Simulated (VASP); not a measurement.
A VASP 6.6.1 single-point calculation on LaAs

INCAR

```
SIGMA = 0.02
LASPH = .TRUE.
NELM = 120
IBRION = -1
EDIFF = 1E-7
ISMEAR = -1
PREC = Accurate
LREAL = .FALSE.
ADDGRID = .TRUE.
GGA = PE
ISIF = 2
LCHARG = .FALSE.
NBANDS = 15
LWAVE = .FALSE.
ENCUT = 520
NSW = 0
```

KPOINTS

```
KPOINTS created by Atomic Simulation Environment
0
Gamma
8 8 8
0 0 0
```

POSCAR

```
La As
 1.0000000000000000
     0.0000000000000000    3.1020285085000001    3.0734898462000002
     3.1020285085000001    0.0000000000000000    3.0734898462000002
     3.1020285085000001    3.1020285085000001    0.0000000000000000
 La  As
   1   1
Cartesian
  3.1020285084999997  3.1020285084999997  3.0734898462000002
  0.0000000000000000  0.0000000000000000  0.0000000000000000
```

The recommended PBE PAW datasets give the neutral cell 16 valence electrons.

Command

```
mpirun -np 1 vasp_std
```

Predict the outcome of this run.

It converged. Results: gap between bands v and c on the k mesh -0.22 eV (bands overlap: a metal); least direct gap on the k mesh 0.08 eV; pressure 0.3 GPa. Band v is the last that the valence electrons fill when counted band by band, and c is the next.

OSZICAR

```
N       E                     dE             d eps       ncg     rms          rms(c)
DAV:   1     0.127721926815E+03    0.12772E+03   -0.61021E+03  1778   0.137E+03
DAV:   2     0.142807298546E+00   -0.12758E+03   -0.11778E+03  2200   0.203E+02
DAV:   3    -0.120634639805E+02   -0.12206E+02   -0.11761E+02  2617   0.961E+01
DAV:   4    -0.128768396812E+02   -0.81338E+00   -0.81194E+00  3205   0.169E+01
DAV:   5    -0.128952436288E+02   -0.18404E-01   -0.18400E-01  2232   0.240E+00    0.332E+00
DAV:   6    -0.126909515827E+02    0.20429E+00   -0.73783E-01  3029   0.389E+00    0.199E+00
DAV:   7    -0.126911216544E+02   -0.17007E-03   -0.88179E-02  2731   0.192E+00    0.937E-01
DAV:   8    -0.127004234182E+02   -0.93018E-02   -0.27948E-02  3033   0.160E+00    0.213E-01
DAV:   9    -0.127003932942E+02    0.30124E-04   -0.30151E-03  3073   0.616E-01    0.109E-01
DAV:  10    -0.127003488328E+02    0.44461E-04   -0.11645E-04  2964   0.906E-02    0.569E-02
DAV:  11    -0.127003345971E+02    0.14236E-04   -0.72120E-05  3025   0.413E-02    0.717E-03
DAV:  12    -0.127003336216E+02    0.97556E-06   -0.88924E-06  3360   0.244E-02    0.203E-03
DAV:  13    -0.127003336031E+02    0.18481E-07   -0.59223E-07  2387   0.487E-03
   1 F= -.12700334E+02 E0= -.12700285E+02  d E =-.968790E-04
```

On sound settings PBE gives a gap of -0.22 eV on its mesh and a pressure of 0.3 GPa for the intended cell.

Cost: the VASP run behind this (2 atoms in its input) took 55 s on one MPI rank of Intel Xeon Platinum 8488C. The host was shared, so the time is rough.
